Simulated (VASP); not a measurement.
# Electronic screening in TiO2 (Rutile), part 3 of 4

Aim: the electronic dielectric tensor of TiO2 (Rutile) by several methods and functionals. The cell is of the rutile type, one of the forms listed for this formula. The start is a cell from a database of measured crystal structures.

VASP 6.6.1, plane waves and PAW; the level of theory is named at each step.

Still holding for the runs below: This run has no spin polarisation, although Ti can carry a moment.

So far. Step 2 (Ground state): The cell has a gap of 1.78 eV on this mesh and a pressure of -6.7 GPa, which holds the misfit of the given cell and coordinates with this functional, and any error of cutoff, mesh and data sets. Step 3 (DFPT at LDA): The mean electronic (clamped-ion) dielectric constant is 8.09.

**4. DFPT, random-phase approximation at LDA**

Level of this step: LDA, no spin polarisation; plane waves and PAW (Ti_sv, O) (VASP).

LRPA = .TRUE. drops exchange and correlation from the local fields.

INCAR

```
SYSTEM = TiO2
PREC = Accurate
ENCUT = 520
EDIFF = 1E-08
NELM = 100
ISMEAR = 0
SIGMA = 0.01
LREAL = .FALSE.
ALGO = Normal
GGA = CA
NBANDS = 30
LASPH = .TRUE.
LWAVE = .FALSE.
LCHARG = .FALSE.
KPAR = 4
LEPSILON = .TRUE.
LRPA = .TRUE.
```

POSCAR

```
TiO2
1.0
    4.5922000000      0.0000000000      0.0000000000
    0.0000000000      4.5922000000      0.0000000000
    0.0000000000      0.0000000000      2.9574000000
Ti O
2 4
Direct
    0.5000000000      0.5000000000      0.5000000000
    0.0000000000      0.0000000000      0.0000000000
    0.8049600000      0.1950400000      0.5000000000
    0.6950400000      0.6950400000      0.0000000000
    0.1950400000      0.8049600000      0.5000000000
    0.3049600000      0.3049600000      0.0000000000
```

KPOINTS

```
Automatic mesh
0
Gamma
12 12 18
0 0 0
```

PAW data sets: Ti_sv and O (PBE family, release 64).

On the command line:

```
$ mpirun -np 4 vasp_std
```

Output:

```text
[... set-up lines as in an earlier step ...]
 entering main loop
       N       E                     dE             d eps       ncg     rms          rms(c)
[... 18 cycles as in an earlier step ...]
   1 F= -.58903644E+02 E0= -.58903644E+02  d E =-.218471E-27
 Linear response reoptimize wavefunctions to high precision
[... 2 cycles as in an earlier step ...]
 Linear response G [H, r] |phi>, progress :
  Direction:   1
       N       E                     dE             d eps       ncg     rms
[... 43 cycles as in an earlier step ...]
 Linear response G [H, r] |phi>, progress :
  Direction:   2
       N       E                     dE             d eps       ncg     rms
[... 1 cycle as in an earlier step ...]
 LRF_COMMUTATOR internal error: the vector H(1)-e(1) S(1) |phi(0)> is not orthog
 onal to |phi(0)> (-1.036885752134856E-004,5.273559366969494E-016)
 LRF_COMMUTATOR internal error: the vector H(1)-e(1) S(1) |phi(0)> is not orthog
 onal to |phi(0)> (1.036885752076049E-004,-1.831867990631508E-015)
 LRF_COMMUTATOR internal error: the vector H(1)-e(1) S(1) |phi(0)> is not orthog
 onal to |phi(0)> (-1.025978054516874E-004,-3.469446951953614E-015)
 LRF_COMMUTATOR internal error: the vector H(1)-e(1) S(1) |phi(0)> is not orthog
 onal to |phi(0)> (1.025978053036912E-004,-1.595945597898663E-015)
 LRF_COMMUTATOR internal error: the vector H(1)-e(1) S(1) |phi(0)> is not orthog
 onal to |phi(0)> (-1.097546143920547E-004,5.551115123125783E-016)
 LRF_COMMUTATOR internal error: the vector H(1)-e(1) S(1) |phi(0)> is not orthog
 onal to |phi(0)> (1.097546135347960E-004,2.275957200481571E-015)
[... 1 cycle as in an earlier step ...]
 LRF_COMMUTATOR internal error: the vector H(1)-e(1) S(1) |phi(0)> is not orthog
 onal to |phi(0)> (-1.036885752139678E-004,5.689893001203927E-016)
 LRF_COMMUTATOR internal error: the vector H(1)-e(1) S(1) |phi(0)> is not orthog
 onal to |phi(0)> (1.036885752097871E-004,-1.373900992973631E-015)
 LRF_COMMUTATOR internal error: the vector H(1)-e(1) S(1) |phi(0)> is not orthog
 onal to |phi(0)> (-1.025978054537482E-004,-1.262878690511116E-015)
 LRF_COMMUTATOR internal error: the vector H(1)-e(1) S(1) |phi(0)> is not orthog
 onal to |phi(0)> (1.025978053064633E-004,1.054711873393899E-015)
 LRF_COMMUTATOR internal error: the vector H(1)-e(1) S(1) |phi(0)> is not orthog
 onal to |phi(0)> (-1.097546143885575E-004,4.996003610813204E-016)
 LRF_COMMUTATOR internal error: the vector H(1)-e(1) S(1) |phi(0)> is not orthog
 onal to |phi(0)> (1.097546135322980E-004,2.275957200481571E-015)
[... 38 cycles as in an earlier step ...]
 Linear response G [H, r] |phi>, progress :
  Direction:   3
       N       E                     dE             d eps       ncg     rms
 LRF_COMMUTATOR internal error: the vector H(1)-e(1) S(1) |phi(0)> is not orthog
 onal to |phi(0)> (1.178129058836963E-004,2.275957200481571E-015)
 LRF_COMMUTATOR internal error: the vector H(1)-e(1) S(1) |phi(0)> is not orthog
 onal to |phi(0)> (-1.178129052741839E-004,-2.109423746787797E-015)
 LRF_COMMUTATOR internal error: the vector H(1)-e(1) S(1) |phi(0)> is not orthog
 onal to |phi(0)> (1.004637626964566E-004,5.551115123125783E-017)
 LRF_COMMUTATOR internal error: the vector H(1)-e(1) S(1) |phi(0)> is not orthog
 onal to |phi(0)> (-1.004637624285043E-004,-1.748601263784622E-015)
 LRF_COMMUTATOR internal error: the vector H(1)-e(1) S(1) |phi(0)> is not orthog
 onal to |phi(0)> (-1.034387667508407E-004,3.677613769070831E-015)
 LRF_COMMUTATOR internal error: the vector H(1)-e(1) S(1) |phi(0)> is not orthog
 onal to |phi(0)> (1.034387662891545E-004,2.081668171172169E-016)
 LRF_COMMUTATOR internal error: the vector H(1)-e(1) S(1) |phi(0)> is not orthog
 onal to |phi(0)> (2.122357977794032E-004,-5.495603971894525E-015)
 LRF_COMMUTATOR internal error: the vector H(1)-e(1) S(1) |phi(0)> is not orthog
 onal to |phi(0)> (-2.122357965921862E-004,-4.912736883966318E-015)
 LRF_COMMUTATOR internal error: the vector H(1)-e(1) S(1) |phi(0)> is not orthog
 onal to |phi(0)> (-1.216949498888953E-004,-2.803313137178520E-015)
 LRF_COMMUTATOR internal error: the vector H(1)-e(1) S(1) |phi(0)> is not orthog
 onal to |phi(0)> (1.216949498532571E-004,1.706967900361178E-015)
 LRF_COMMUTATOR internal error: the vector H(1)-e(1) S(1) |phi(0)> is not orthog
 onal to |phi(0)> (1.930639558568314E-004,-1.582067810090848E-015)
 LRF_COMMUTATOR internal error: the vector H(1)-e(1) S(1) |phi(0)> is not orthog
 onal to |phi(0)> (-1.930639553914260E-004,-8.465450562766819E-016)
 LRF_COMMUTATOR internal error: the vector H(1)-e(1) S(1) |phi(0)> is not orthog
 onal to |phi(0)> (-1.291956431923591E-004,-1.054711873393899E-015)
 LRF_COMMUTATOR internal error: the vector H(1)-e(1) S(1) |phi(0)> is not orthog
 onal to |phi(0)> (1.291956430284902E-004,6.716849298982197E-015)
 LRF_COMMUTATOR internal error: the vector H(1)-e(1) S(1) |phi(0)> is not orthog
 onal to |phi(0)> (-1.548884864503997E-004,-4.579669976578771E-015)
 LRF_COMMUTATOR internal error: the vector H(1)-e(1) S(1) |phi(0)> is not orthog
 onal to |phi(0)> (1.548884863626365E-004,2.761679773755077E-015)
[... 1 cycle as in an earlier step ...]
 LRF_COMMUTATOR internal error: the vector H(1)-e(1) S(1) |phi(0)> is not orthog
 onal to |phi(0)> (-1.012386236635132E-004,-1.054711873393899E-015)
 LRF_COMMUTATOR internal error: the vector H(1)-e(1) S(1) |phi(0)> is not orthog
 onal to |phi(0)> (1.012386236974860E-004,-1.054711873393899E-015)
 LRF_COMMUTATOR internal error: the vector H(1)-e(1) S(1) |phi(0)> is not orthog
 onal to |phi(0)> (-1.298286914532265E-004,-3.219646771412954E-015)
 LRF_COMMUTATOR internal error: the vector H(1)-e(1) S(1) |phi(0)> is not orthog
 onal to |phi(0)> (1.298286920312641E-004,4.996003610813204E-016)
 LRF_COMMUTATOR internal error: the vector H(1)-e(1) S(1) |phi(0)> is not orthog
 onal to |phi(0)> (-1.268703112395353E-004,-6.106226635438361E-015)
 LRF_COMMUTATOR internal error: the vector H(1)-e(1) S(1) |phi(0)> is not orthog
 onal to |phi(0)> (1.268703117439651E-004,1.276756478318930E-015)
 LRF_COMMUTATOR internal error: the vector H(1)-e(1) S(1) |phi(0)> is not orthog
 onal to |phi(0)> (-1.177899102979274E-004,-1.332267629550188E-015)
 LRF_COMMUTATOR internal error: the vector H(1)-e(1) S(1) |phi(0)> is not orthog
 onal to |phi(0)> (1.177899101507673E-004,-7.216449660063518E-016)
 LRF_COMMUTATOR internal error: the vector H(1)-e(1) S(1) |phi(0)> is not orthog
 onal to |phi(0)> (-1.390262074696391E-004,1.110223024625157E-015)
 LRF_COMMUTATOR internal error: the vector H(1)-e(1) S(1) |phi(0)> is not orthog
 onal to |phi(0)> (1.390262070983250E-004,-6.106226635438361E-016)
 LRF_COMMUTATOR internal error: the vector H(1)-e(1) S(1) |phi(0)> is not orthog
 onal to |phi(0)> (-1.350263890760595E-004,1.720845688168993E-015)
[...]
RMM:   7     0.864555167101E+06   -0.21450E-04   -0.20434E-04 40185   0.362E-02
RMM:   8     0.864555167096E+06   -0.55176E-05   -0.60265E-05 39476   0.179E-02
RMM:   9     0.864555167094E+06   -0.17689E-05   -0.33876E-05 38443   0.959E-03
RMM:  10     0.864555167093E+06   -0.59465E-06   -0.27177E-05 38023   0.526E-03
RMM:  11     0.864555167093E+06   -0.24645E-06   -0.18042E-05 37323   0.308E-03
RMM:  12     0.864555167093E+06   -0.89873E-07   -0.92217E-06 36143   0.178E-03
RMM:  13     0.864555167093E+06   -0.37136E-07   -0.62564E-06 34578   0.107E-03
RMM:  14     0.864555167093E+06   -0.16764E-07   -0.30193E-06 32415   0.614E-04
RMM:  15     0.864555167093E+06   -0.65193E-08   -0.23060E-06 29704   0.360E-04
RMM:  16     0.864555167093E+06   -0.30268E-08   -0.10980E-06 26581   0.224E-04
RMM:  17     0.864555167093E+06   -0.69849E-09   -0.76639E-07 24063   0.159E-04
RMM:  18     0.864555167093E+06   -0.58208E-09   -0.23776E-07 22046   0.122E-04
RMM:  19     0.864555167093E+06    0.23283E-09   -0.15688E-07 20426   0.103E-04
RMM:  20     0.864555167093E+06   -0.11642E-09    0.66127E-08 19192   0.941E-05
 change of polarisation eV/A/(eV/A) component  3 :    -0.505    -0.091     2.874
 dielectric tensor                  component  3 :    -1.466    -0.264     9.338
 Linear response to external field, progress :
  Direction:   1
       N       E                     dE             d eps       ncg     rms          rms(c)
 local field effects only on Hartree level (RPA) included
RMM:   1     0.864555543251E+06    0.86456E+06   -0.40659E+00 47500   0.127E+01
RMM:   2     0.864555434407E+06   -0.10884E+00   -0.15759E-01 57430   0.255E+00    0.150E+00
RMM:   3     0.864555487336E+06    0.52929E-01   -0.27334E-01 59624   0.298E+00    0.895E-01
RMM:   4     0.864555500102E+06    0.12766E-01   -0.56575E-02 61680   0.150E+00    0.404E-01
RMM:   5     0.864555504205E+06    0.41027E-02   -0.21885E-02 62055   0.968E-01    0.118E-01
RMM:   6     0.864555503216E+06   -0.98831E-03   -0.88848E-03 67209   0.463E-01    0.629E-02
RMM:   7     0.864555502841E+06   -0.37523E-03   -0.23404E-03 67113   0.233E-01    0.239E-02
RMM:   8     0.864555502725E+06   -0.11627E-03   -0.75662E-04 68456   0.124E-01    0.152E-02
RMM:   9     0.864555502712E+06   -0.12329E-04   -0.17655E-04 69973   0.666E-02    0.423E-03
RMM:  10     0.864555502692E+06   -0.20862E-04   -0.13376E-04 73713   0.331E-02    0.323E-03
RMM:  11     0.864555502698E+06    0.60464E-05   -0.20546E-05 68040   0.175E-02    0.148E-03
RMM:  12     0.864555502694E+06   -0.32217E-05   -0.24394E-05 74683   0.103E-02    0.114E-03
RMM:  13     0.864555502695E+06    0.89896E-06   -0.69309E-06 71581   0.547E-03    0.758E-04
RMM:  14     0.864555502695E+06   -0.65460E-06   -0.12914E-05 71853   0.326E-03    0.168E-04
RMM:  15     0.864555502695E+06    0.56683E-06   -0.52972E-06 77386   0.182E-03    0.255E-04
RMM:  16     0.864555502695E+06   -0.13970E-06   -0.41311E-06 69230   0.102E-03    0.133E-04
RMM:  17     0.864555502695E+06    0.18312E-06   -0.26506E-06 72852   0.644E-04    0.249E-05
RMM:  18     0.864555502695E+06   -0.68336E-07   -0.29325E-06 75526   0.374E-04    0.530E-05
RMM:  19     0.864555502695E+06    0.11839E-06   -0.13827E-06 63956   0.229E-04    0.338E-05
RMM:  20     0.864555502695E+06    0.22352E-07   -0.93411E-07 61787   0.165E-04    0.648E-06
 change of polarisation eV/A/(eV/A) component  1 :     2.203    -0.065    -0.255
 dielectric tensor                  component  1 :     7.391    -0.188    -0.741
 Linear response to external field, progress :
  Direction:   2
       N       E                     dE             d eps       ncg     rms          rms(c)
 local field effects only on Hartree level (RPA) included
RMM:   1     0.864555543251E+06    0.86456E+06   -0.40659E+00 47500   0.127E+01
RMM:   2     0.864555434407E+06   -0.10884E+00   -0.15759E-01 57428   0.255E+00    0.150E+00
RMM:   3     0.864555487327E+06    0.52919E-01   -0.27344E-01 59626   0.298E+00    0.895E-01
RMM:   4     0.864555500103E+06    0.12776E-01   -0.56566E-02 61680   0.150E+00    0.404E-01
RMM:   5     0.864555504204E+06    0.41011E-02   -0.21891E-02 62054   0.968E-01    0.118E-01
RMM:   6     0.864555503217E+06   -0.98746E-03   -0.88795E-03 67203   0.463E-01    0.629E-02
RMM:   7     0.864555502839E+06   -0.37810E-03   -0.23661E-03 67112   0.233E-01    0.239E-02
RMM:   8     0.864555502732E+06   -0.10612E-03   -0.68122E-04 68365   0.124E-01    0.153E-02
RMM:   9     0.864555502703E+06   -0.29283E-04   -0.27208E-04 69457   0.674E-02    0.419E-03
RMM:  10     0.864555502700E+06   -0.33217E-05   -0.69241E-05 72993   0.340E-02    0.233E-03
RMM:  11     0.864555502694E+06   -0.57147E-05   -0.73966E-05 70578   0.174E-02    0.122E-03
RMM:  12     0.864555502695E+06    0.10133E-05   -0.17323E-05 74865   0.101E-02    0.115E-03
RMM:  13     0.864555502695E+06   -0.19884E-06   -0.14554E-05 72382   0.531E-03    0.840E-04
RMM:  14     0.864555502695E+06    0.42887E-06   -0.48954E-06 68983   0.336E-03    0.180E-04
RMM:  15     0.864555502695E+06   -0.18149E-06   -0.57213E-06 76227   0.197E-03    0.261E-04
RMM:  16     0.864555502695E+06    0.94762E-07   -0.27751E-06 74799   0.106E-03    0.208E-04
RMM:  17     0.864555502695E+06    0.15786E-06   -0.16823E-06 68440   0.699E-04    0.275E-05
RMM:  18     0.864555502695E+06   -0.79512E-07   -0.19096E-06 75902   0.400E-04    0.286E-05
RMM:  19     0.864555502695E+06    0.53667E-07   -0.54140E-07 63139   0.231E-04    0.149E-05
RMM:  20     0.864555502695E+06    0.10128E-07   -0.45960E-07 58097   0.150E-04    0.165E-05
RMM:  21     0.864555502695E+06    0.77998E-08   -0.13123E-07 51172   0.124E-04    0.135E-05
RMM:  22     0.864555502695E+06   -0.43074E-08   -0.11456E-07 37676   0.970E-05    0.471E-06
 change of polarisation eV/A/(eV/A) component  2 :    -0.065     2.203    -0.298
 dielectric tensor                  component  2 :    -0.190     7.391    -0.865
 Linear response to external field, progress :
  Direction:   3
       N       E                     dE             d eps       ncg     rms          rms(c)
 local field effects only on Hartree level (RPA) included
RMM:   1     0.864555330852E+06    0.86456E+06   -0.49565E+00 28224   0.134E+01
RMM:   2     0.864555184091E+06   -0.14676E+00   -0.17140E-01 31104   0.257E+00    0.145E+00
RMM:   3     0.864555233067E+06    0.48976E-01   -0.93873E-02 31397   0.217E+00    0.707E-01
RMM:   4     0.864555249226E+06    0.16159E-01   -0.55927E-02 32728   0.164E+00    0.138E-01
RMM:   5     0.864555246770E+06   -0.24552E-02   -0.19922E-02 37465   0.631E-01    0.572E-02
RMM:   6     0.864555245995E+06   -0.77580E-03   -0.45077E-03 38410   0.279E-01    0.408E-02
RMM:   7     0.864555245814E+06   -0.18092E-03   -0.78395E-04 36970   0.130E-01    0.201E-02
RMM:   8     0.864555245785E+06   -0.28147E-04   -0.19618E-04 37895   0.665E-02    0.520E-03
RMM:   9     0.864555245776E+06   -0.92917E-05   -0.74882E-05 38931   0.343E-02    0.554E-03
RMM:  10     0.864555245774E+06   -0.19202E-05   -0.13754E-05 37973   0.176E-02    0.231E-03
RMM:  11     0.864555245774E+06   -0.56031E-06   -0.52768E-06 37061   0.111E-02    0.153E-03
RMM:  12     0.864555245774E+06   -0.21129E-06   -0.54806E-06 39490   0.624E-03    0.287E-04
RMM:  13     0.864555245773E+06   -0.91619E-07   -0.53920E-08 41355   0.310E-03    0.364E-04
RMM:  14     0.864555245773E+06   -0.31898E-07   -0.14425E-07 39733   0.164E-03    0.109E-04
RMM:  15     0.864555245773E+06   -0.58208E-08    0.20130E-07 41501   0.866E-04    0.735E-05
RMM:  16     0.864555245773E+06   -0.57044E-08    0.29221E-07 40629   0.488E-04    0.544E-05
RMM:  17     0.864555245773E+06   -0.10477E-08    0.34712E-07 36241   0.324E-04    0.108E-05
RMM:  18     0.864555245773E+06    0.11642E-08    0.16848E-07 35272   0.191E-04    0.144E-05
RMM:  19     0.864555245773E+06   -0.43074E-08    0.23143E-07 26868   0.123E-04    0.141E-05
RMM:  20     0.864555245773E+06    0.27940E-08    0.21927E-07 21367   0.912E-05    0.146E-05
RMM:  21     0.864555245773E+06    0.00000E+00    0.23037E-07 18883   0.810E-05    0.131E-05
 change of polarisation eV/A/(eV/A) component  3 :    -0.495    -0.088     2.716
 dielectric tensor                  component  3 :    -1.436    -0.254     8.882
```

It took 24 min on 4 MPI ranks of Intel Xeon 6975P-C (Granite Rapids), shared host; peak memory 7.5 GiB; 75 min of CPU time.

From OUTCAR (step 4):

```text
 Found    280 irreducible k-points:

   NELECT =      48.0000    total number of electrons

 PIEZOELECTRIC TENSOR FIELD DIRECTION 3  (C/m^2)
 -----------------------------------------------------------------------------
    -0.00014  0.00000  0.00000
     0.00000 -0.00014  0.00000
     0.00000  0.00000 -0.00011

 MACROSCOPIC STATIC DIELECTRIC TENSOR (including local field effects in RPA (Hartree))
 ------------------------------------------------------
           7.390626    -0.000000     0.000000
          -0.000000     7.390626     0.000000
           0.000000     0.000000     8.881524
 ------------------------------------------------------

[... 12 parts as in an earlier step ...]
```

Electronic dielectric tensor with local fields:

```
7.39 0.00 0.00
0.00 7.39 0.00
0.00 0.00 8.88
```

The principal values of the electronic dielectric tensor with local fields are 7.39, 7.39 and 8.88.

(Continued in part 4 of 4.)

[Lines on the potential files, build, host, timing and source positions are cut from VASP's logs without a mark.]

[Logs are printed without paths, hosts, clocks, repeated set-up lines and the standing remarks that a program may print on its own settings, such as how far it seeks lower states.]

[Hosts, paths, dates, database ids (printed as entryN), source tags and the programs' standing remarks are cut or masked in the printed files.]
